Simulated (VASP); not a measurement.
# TiPd3 (Pm-3m) in VASP: notebook

Runs on TiPd3. Level: r2SCAN. Tasks: single point.

Everything below comes from runs of VASP 6.6.1. Logs are shortened: lines on timing, memory, paths and dates and some standing lists are left out, and cuts for length are marked.

### Step 1. The cell of the first run

It takes space group Pm-3m (No. 221, cubic). Conventional cell: a = 3.947 Å, b = 3.947 Å, c = 3.947 Å, α = 90.00°, β = 90.00°, γ = 90.00°. Ti (site symmetry m-3m) has 12 Pd at 2.79 Å within 3.7 Å. Within 3.7 Å of Pd (site symmetry 4/mmm) lie 4 Ti at 2.79 Å and 8 Pd at 2.79 Å.

### Step 2. Single point, r2SCAN

Input file POSCAR:

```
TiPd3
1.0
    3.9466482800      0.0000000000      0.0000000000
    0.0000000000      3.9466482800      0.0000000000
    0.0000000000      0.0000000000      3.9466482800
Ti Pd
1 3
Direct
    0.0000000000      0.0000000000      0.0000000000
    0.0000000000      0.5000000000      0.5000000000
    0.5000000000      0.0000000000      0.5000000000
    0.5000000000      0.5000000000      0.0000000000
```

Input file INCAR.step1:

```
PREC = Accurate
ENCUT = 520
ISMEAR = -1
SIGMA = 0.1
LREAL = F
LASPH = T
NELM = 60
NBANDS = 29
GGA = PE
ALGO = Normal
EDIFF = 1E-4
LWAVE = T
LCHARG = F
```

Input file INCAR.step2:

```
PREC = Accurate
ENCUT = 520
EDIFF = 1E-6
ISMEAR = -1
SIGMA = 0.1
LREAL = F
LASPH = T
NELM = 60
ALGO = Normal
ISIF = 2
LWAVE = F
LCHARG = T
METAGGA = R2SCAN
LMIXTAU = T
LELF = T
LVHAR = T
NBANDS = 29
ISTART = 1
```

Input file KPOINTS:

```
regular mesh
0
Gamma
  9 9 9
```

Potentials or basis: VASP PAW PBE potentials, release 64 (Ti_sv, Pd).

The run is started by

```bash
> cat potpaw_PBE.64/Ti_sv/POTCAR potpaw_PBE.64/Pd/POTCAR > POTCAR
> cp INCAR.step1 INCAR
> mpirun -np 1 vasp_std > vasp.out
> cp INCAR.step2 INCAR
> mpirun -np 1 vasp_std > vasp.out
```

OUTCAR:

```text
PREC = Accurate
   ENCUT = 520
   EDIFF = 1E-6
   ISMEAR = -1
   LREAL = F
   LASPH = T
   NELM = 60
   ISIF = 2
   METAGGA = R2SCAN
   ISTART = 1

 ion  position               nearest neighbor table
   1  0.000  0.000  0.000-   2 2.79   3 2.79   4 2.79   2 2.79   3 2.79   2 2.79   4 2.79   2 2.79
                             3 2.79   4 2.79   3 2.79   4 2.79
   2  0.000  0.500  0.500-   1 2.79   3 2.79   4 2.79   1 2.79   4 2.79   1 2.79   3 2.79   1 2.79
                             3 2.79   4 2.79   4 2.79   3 2.79
   3  0.500  0.000  0.500-   1 2.79   2 2.79   4 2.79   1 2.79   4 2.79   2 2.79   4 2.79   4 2.79
                             1 2.79   2 2.79   1 2.79   2 2.79
   4  0.500  0.500  0.000-   1 2.79   2 2.79   3 2.79   2 2.79   3 2.79   1 2.79   3 2.79   3 2.79
                             1 2.79   2 2.79   2 2.79   1 2.79

  LATTYP: Found a simple cubic cell.
 ALAT       =     3.9466482800

  Lattice vectors:

 A1 = (   3.9466482800,   0.0000000000,   0.0000000000)
 A2 = (   0.0000000000,   3.9466482800,   0.0000000000)
 A3 = (   0.0000000000,   0.0000000000,   3.9466482800)

Analysis of symmetry for initial positions (statically):
=====================================================================
 Subroutine PRICEL returns:
 Original cell was already a primitive cell.

 Routine SETGRP: Setting up the symmetry group for a
 simple cubic supercell.

 Subroutine GETGRP returns: Found 48 space group operations
 (whereof 48 operations were pure point group operations)
 out of a pool of 48 trial point group operations.

The static configuration has the point symmetry O_h .

Analysis of symmetry for dynamics (positions and initial velocities):
=====================================================================
 Subroutine PRICEL returns:
 Original cell was already a primitive cell.

 Routine SETGRP: Setting up the symmetry group for a
 simple cubic supercell.

 Subroutine GETGRP returns: Found 48 space group operations
 (whereof 48 operations were pure point group operations)
 out of a pool of 48 trial point group operations.

The dynamic configuration has the point symmetry O_h .

 Subroutine INISYM returns: Found 48 space group operations
 (whereof 48 operations are pure point group operations),
 and found     1 'primitive' translations

----------------------------------------------------------------------------------------

                                     Primitive cell

  volume of cell :      61.4731

  direct lattice vectors                    reciprocal lattice vectors
     3.946648280  0.000000000  0.000000000     0.253379559  0.000000000  0.000000000
     0.000000000  3.946648280  0.000000000     0.000000000  0.253379559  0.000000000
     0.000000000  0.000000000  3.946648280     0.000000000  0.000000000  0.253379559

  length of vectors
     3.946648280  3.946648280  3.946648280     0.253379559  0.253379559  0.253379559

  position of ions in fractional coordinates (direct lattice)
     0.000000000  0.000000000  0.000000000
     0.000000000  0.500000000  0.500000000
     0.500000000  0.000000000  0.500000000
     0.500000000  0.500000000  0.000000000

  ion indices of the primitive-cell ions
   primitive index   ion index
                 1           1
                 2           2
                 3           3
                 4           4

----------------------------------------------------------------------------------------

 KPOINTS: regular mesh

Automatic generation of k-mesh.
 Grid dimensions read from file:
 generate k-points for:    9    9    9

 Generating k-lattice:

  Cartesian coordinates                     Fractional coordinates (reciprocal lattice)
     0.028153284  0.000000000  0.000000000     0.111111111  0.000000000  0.000000000
     0.000000000  0.028153284  0.000000000     0.000000000  0.111111111  0.000000000
     0.000000000  0.000000000  0.028153284     0.000000000  0.000000000  0.111111111

  Length of vectors
     0.028153284  0.028153284  0.028153284

  Shift w.r.t. Gamma in fractional coordinates (k-lattice)
     0.000000000  0.000000000  0.000000000

 Subroutine IBZKPT returns following result:
 ===========================================

 Found     35 irreducible k-points:

 Following reciprocal coordinates:
            Coordinates               Weight
  0.000000  0.000000  0.000000      1.000000
  0.111111  0.000000  0.000000      6.000000
  0.222222  0.000000  0.000000      6.000000
  0.333333  0.000000  0.000000      6.000000
  0.444444  0.000000  0.000000      6.000000
  0.111111  0.111111  0.000000     12.000000
[... 16 lines left out ...]
  0.333333  0.333333  0.111111     24.000000
  0.444444  0.333333  0.111111     48.000000
 [... further k-points ...]
   k-points           NKPTS =     35   k-points in BZ     NKDIM =     35   number of bands    NBANDS=     29
   number of dos      NEDOS =    301   number of ions     NIONS =      4
   total plane-waves  NPLWV =  27000
   dimension x,y,z NGX =    30 NGY =   30 NGZ =   30
   dimension x,y,z NGXF=    60 NGYF=   60 NGZF=   60
   ions per type =               1   3
   NGX,Y,Z   is equivalent  to a cutoff of  12.64, 12.64, 12.64 a.u.
   NGXF,Y,Z  is equivalent  to a cutoff of  25.27, 25.27, 25.27 a.u.
 SYSTEM =  unknown system
   PREC   = accura    normal or accurate (medium, high low for compatibility)
   ISTART =      1    job   : 0-new  1-cont  2-samecut
   ICHARG =      0    charge: 1-file 2-atom 10-const
   ISPIN  =      1    spin polarized calculation?
   LNONCOLLINEAR =      F non collinear calculations
   LSORBIT =      F    spin-orbit coupling
   LASPH  =      T    aspherical Exc in radial PAW
   ENCUT  =  520.0 eV  38.22 Ry    6.18 a.u.   7.34  7.34  7.34*2*pi/ulx,y,z
   NELM   =     60;   NELMIN=  2; NELMDL=  0     # of ELM steps
   EDIFF  = 0.1E-05   stopping-criterion for ELM
   LREAL  =      F    real-space projection
   EDIFFG = 0.1E-04   stopping-criterion for IOM
   NSW    =      0    number of steps for IOM
   IBRION =     -1    ionic relax: 0-MD 1-quasi-New 2-CG
   NFREE  =      0    steps in history (QN), initial steepest desc. (CG)
   ISIF   =      2    stress and relaxation
   ISYM   =      2    0-nonsym 1-usesym 2-fastsym
   POTIM  = 0.5000    time-step for ionic-motion
   TEBEG  =    0.0;   TEEND  =   0.0 temperature during run
   PSTRESS=    0.0 pullay stress
   NELECT =      42.0000    total number of electrons
   NUPDOWN=      -1.0000    fix difference up-down
   EMIN   =  10.00;   EMAX   =-10.00  energy-range for DOS
   EFERMI =   0.00;   METHOD = LEGACY
   ISMEAR =    -1;   SIGMA  =   0.10  broadening in eV -4-tet -1-fermi 0-gaus
   EFERMI_NEDOS =   21; number of points for ismear=-14 and -15
   IALGO  =     38    algorithm
   IMIX   =      4    mixing-type and parameters
     AMIX     =   0.40;   BMIX     =  1.00
     AMIX_MAG =   1.60;   BMIX_MAG =  1.00
  volume/ion in A,a.u.               =      15.37       103.71
  Fermi-wavevector in a.u.,A,eV,Ry     =   1.441881  2.724761 28.286806  2.079022
  Thomas-Fermi vector in A             =   2.560464
   LORBIT       =      0    0 simple, 1 ext, 2 COOP (PROOUT), +10 PAW based schemes
   METAGGA = R2SCAN    functional components
   LHFCALC =     F    Hartree Fock is set to
   AEXX    =    0.0000 exact exchange contribution
   IVDW    =     0    specifies the selected vdW correction
   LEPSILON=     F    determine dielectric tensor
   LRPA    =     F    only Hartree local field effects (RPA)
 non-spin polarized calculation
  energy-cutoff  :      520.00
  volume of cell :       61.47
 maximum number of plane-waves:      1675
 NGX is ok and might be reduce to    30
   NGX = 15   NGY = 15   NGZ = 15

 number of electron      42.0000004 magnetization

 Free energy of the ion-electron system (eV)
  ---------------------------------------------------
  ext. energy  EPLUGINS =         0.00000000
  ---------------------------------------------------
  free energy    TOTEN  =       -84.42385506 eV

  energy without entropy =      -84.37222734  energy(sigma->0) =      -84.39804120

 E-fermi :  10.0264     XC(G=0): -13.7593

 val. band max:        9.9372674076   @ k =   0.2222   0.1111   0.0000
 cond. band min:      10.0389273200   @ k =   0.4444   0.0000   0.0000
 fundamental gap:      0.1016599124
 Fermi energy:        10.0263867454

 k-point     1 :       0.0000    0.0000    0.0000
  band No.  band energies     occupation
      1     -50.5983      2.00000
      2     -25.7528      2.00000
      3     -25.7528      2.00000
      4     -25.7528      2.00000
      5       2.1586      2.00000
      6       4.0406      2.00000
[... 21 lines left out ...]
     28      12.6259      0.00000
     29      19.8849      0.00000

 k-point     2 :       0.1111    0.0000    0.0000
  band No.  band energies     occupation
      1     -50.5982      2.00000
      2     -25.7551      2.00000
      3     -25.7531      2.00000
      4     -25.7531      2.00000
      5       2.3093      2.00000
      6       4.1255      2.00000
[... 21 lines left out ...]
     28      13.3948      0.00000
     29      19.8511      0.00000

 k-point     3 :       0.2222    0.0000    0.0000
  band No.  band energies     occupation
      1     -50.5978      2.00000
      2     -25.7610      2.00000
      3     -25.7538      2.00000
      4     -25.7538      2.00000
      5       2.7446      2.00000
      6       4.3542      2.00000
[... 21 lines left out ...]
     28      14.6768      0.00000
     29      19.7535      0.00000

 k-point     4 :       0.3333    0.0000    0.0000
  band No.  band energies     occupation
      1     -50.5974      2.00000
      2     -25.7676      2.00000
      3     -25.7546      2.00000
      4     -25.7546      2.00000
      5       3.3975      2.00000
      6       4.5481      2.00000
[... 597 lines left out ...]
     28      15.8496      0.00000
     29      17.5092      0.00000

 k-point    23 :       0.3333    0.3333    0.1111
  band No.  band energies     occupation
      1     -50.5968      2.00000
      2     -25.7666      2.00000
      3     -25.7641      2.00000
      4     -25.7571      2.00000
      5       4.3291      2.00000
      6       4.9536      2.00000
[... 21 lines left out ...]
     28      15.4936      0.00000
     29      17.4082      0.00000

 k-point    24 :       0.4444    0.3333    0.1111
  band No.  band energies     occupation
      1     -50.5967      2.00000
      2     -25.7684      2.00000
      3     -25.7647      2.00000
      4     -25.7575      2.00000
      5       4.7371      2.00000
      6       4.9991      2.00000
[... 21 lines left out ...]
     28      14.4799      0.00000
     29      18.2702      0.00000

 [... further k-points ...]
[... 5 lines left out ...]
  --------------------------------------------------------------------------------------
  -------------------------------------------------------------------------------------
  Total       -2.5401020     -2.5401020     -2.5401020      0.0000000     -0.0000000      0.0000000
  in kB      -66.2028155    -66.2028155    -66.2028155      0.0000000     -0.0000000      0.0000000
  external PRESSURE =     -66.2028155 kB  Pullay stress =       0.0000000 kB

 VOLUME and BASIS-vectors are now :
 -----------------------------------------------------------------------------
  energy-cutoff  :      520.00
  volume of cell :       61.47
      direct lattice vectors                 reciprocal lattice vectors
     3.946648280  0.000000000  0.000000000     0.253379559  0.000000000  0.000000000
     0.000000000  3.946648280  0.000000000     0.000000000  0.253379559  0.000000000
     0.000000000  0.000000000  3.946648280     0.000000000  0.000000000  0.253379559

 POSITION                                       TOTAL-FORCE (eV/Angst)
 -----------------------------------------------------------------------------------
      0.00000      0.00000      0.00000         0.000000      0.000000      0.000000
      0.00000      1.97332      1.97332         0.000000      0.000000      0.000000
      1.97332      0.00000      1.97332         0.000000      0.000000      0.000000
      1.97332      1.97332      0.00000         0.000000      0.000000      0.000000
 -----------------------------------------------------------------------------------
    total drift:                                0.000000      0.000000     -0.000000

  FREE ENERGIE OF THE ION-ELECTRON SYSTEM (eV)
  ---------------------------------------------------
  free  energy   TOTEN  =       -84.4238550592 eV

  energy  without entropy=      -84.3722273351  energy(sigma->0) =      -84.39804120
```

It took 1.9 min on 1 thread of Intel Xeon 6975P-C (Granite Rapids), shared host; peak memory 0.2 GiB.

What came out:

| Property | Result |
| --- | --- |
| Free energy | -84.4239 eV |
| Pressure | -6.6 GPa |
| Band gap on the k mesh | zero (bands 21 and 22 overlap by 1.20 eV) |

Caveat: the pressure is far from zero, so the cell isn’t at rest at this level; the potentials were made for another functional, which shifts forces and pressure.

### Step 3. Single point, r2SCAN

This run uses another cell than the first one, of 15.66 Å³/atom.

Input file POSCAR:

```
TiPd3
1.0
    3.9717868500      0.0000000000      0.0000000000
    0.0000000000      3.9717868500      0.0000000000
    0.0000000000      0.0000000000      3.9717868500
Ti Pd
1 3
Direct
    0.0000000000      0.0000000000      0.0000000000
    0.0000000000      0.5000000000      0.5000000000
    0.5000000000      0.0000000000      0.5000000000
    0.5000000000      0.5000000000      0.0000000000
```

Input file INCAR.step1:

```
PREC = Accurate ; ENCUT = 520
ISMEAR = -1 ; SIGMA = 0.1
LREAL = False ; LASPH = True
NELM = 80 ; NBANDS = 29
GGA = PE ; ALGO = Normal
EDIFF = 1E-4 ; LWAVE = True
LCHARG = False
```

Input file INCAR.step2:

```
PREC = Accurate ; ENCUT = 520
EDIFF = 1E-6 ; ISMEAR = -1
SIGMA = 0.1 ; LREAL = False
LASPH = True ; NELM = 80
ALGO = Normal ; ISIF = 2
LWAVE = False ; LCHARG = False
METAGGA = R2SCAN ; LMIXTAU = True
NBANDS = 29 ; ISTART = 1
```

KPOINTS is that of step 2.

Potentials or basis: VASP PAW PBE potentials, release 64 (Ti_sv, Pd).

The run is started by

```bash
> cat potpaw_PBE.64/Ti_sv/POTCAR potpaw_PBE.64/Pd/POTCAR > POTCAR
> cp INCAR.step1 INCAR
> mpirun -np 1 vasp_std > vasp.out
> cp INCAR.step2 INCAR
> mpirun -np 1 vasp_std > vasp.out
```

It took 1.7 min on 1 thread of Intel Xeon 6975P-C (Granite Rapids), shared host; peak memory 0.2 GiB.

Results (log left out):

* Free energy: -84.3644 eV
* Pressure: -9.6 GPa
* Band gap on the k mesh: zero (bands 21 and 22 overlap by 1.16 eV)

Levels at points of the mesh, in eV from the Fermi level:
```tsv
k point	band 19	band 20	band 21	band 22	band 23	band 24
(0.00, 0.00, 0.00)	-0.61	-0.61	1.18	1.18	1.69	1.69
```

Caveat: the pressure is far from zero, so the cell isn’t at rest at this level; the potentials were made for another functional, which shifts forces and pressure.
